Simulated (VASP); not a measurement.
## TeAs: equation of state with PBEsol

TeAs:

```
Te As
1.0
     0.00000    2.92757    2.92757
     2.92757    0.00000    2.92757
     2.92757    2.92757    0.00000
Te As
1 1
Direct
  0.50000 0.50000 0.50000
  0.00000 0.00000 0.00000
```

The cell comes from a database or a generator and needn't be the stable form of this composition.

| Quantity | Value |
| --- | --- |
| Program | VASP 6.6.1 |
| Task | equation of state |
| Functional | PBEsol |
| Potentials or basis | VASP PAW PBE potentials, release 64 (Te, As) |
| Cutoff | 520 eV |
| k mesh | 8 × 8 × 8 |
| Occupations | fermi-dirac, width 0.05 eV |
| Spin | no spin polarisation |
| Ladder | gaps |
| Further INCAR settings | ALGO = Normal; EDIFF = 1e-07 |

- Equilibrium volume: 25.09 Å³/atom
- Bulk modulus: 72 GPa
- Pressure derivative of the bulk modulus: 4.4 (rough: it moves with the points fitted)

Energy against volume, from the lowest point:
```tsv
volume (Å³/atom)	energy (meV/atom)
24.087	9.76
24.589	2.36
25.091	0.00
25.593	2.17
26.095	8.40
```

All runs of the series together: 59 s on 1 thread of Intel(R) Xeon(R) Platinum 8375C CPU @ 2.90GHz (Ice Lake) (shared host).

Caveat: the PAW data sets were made with another functional, which shifts forces and pressure a little. The run has no spin-orbit coupling, so splittings on Te are missing.
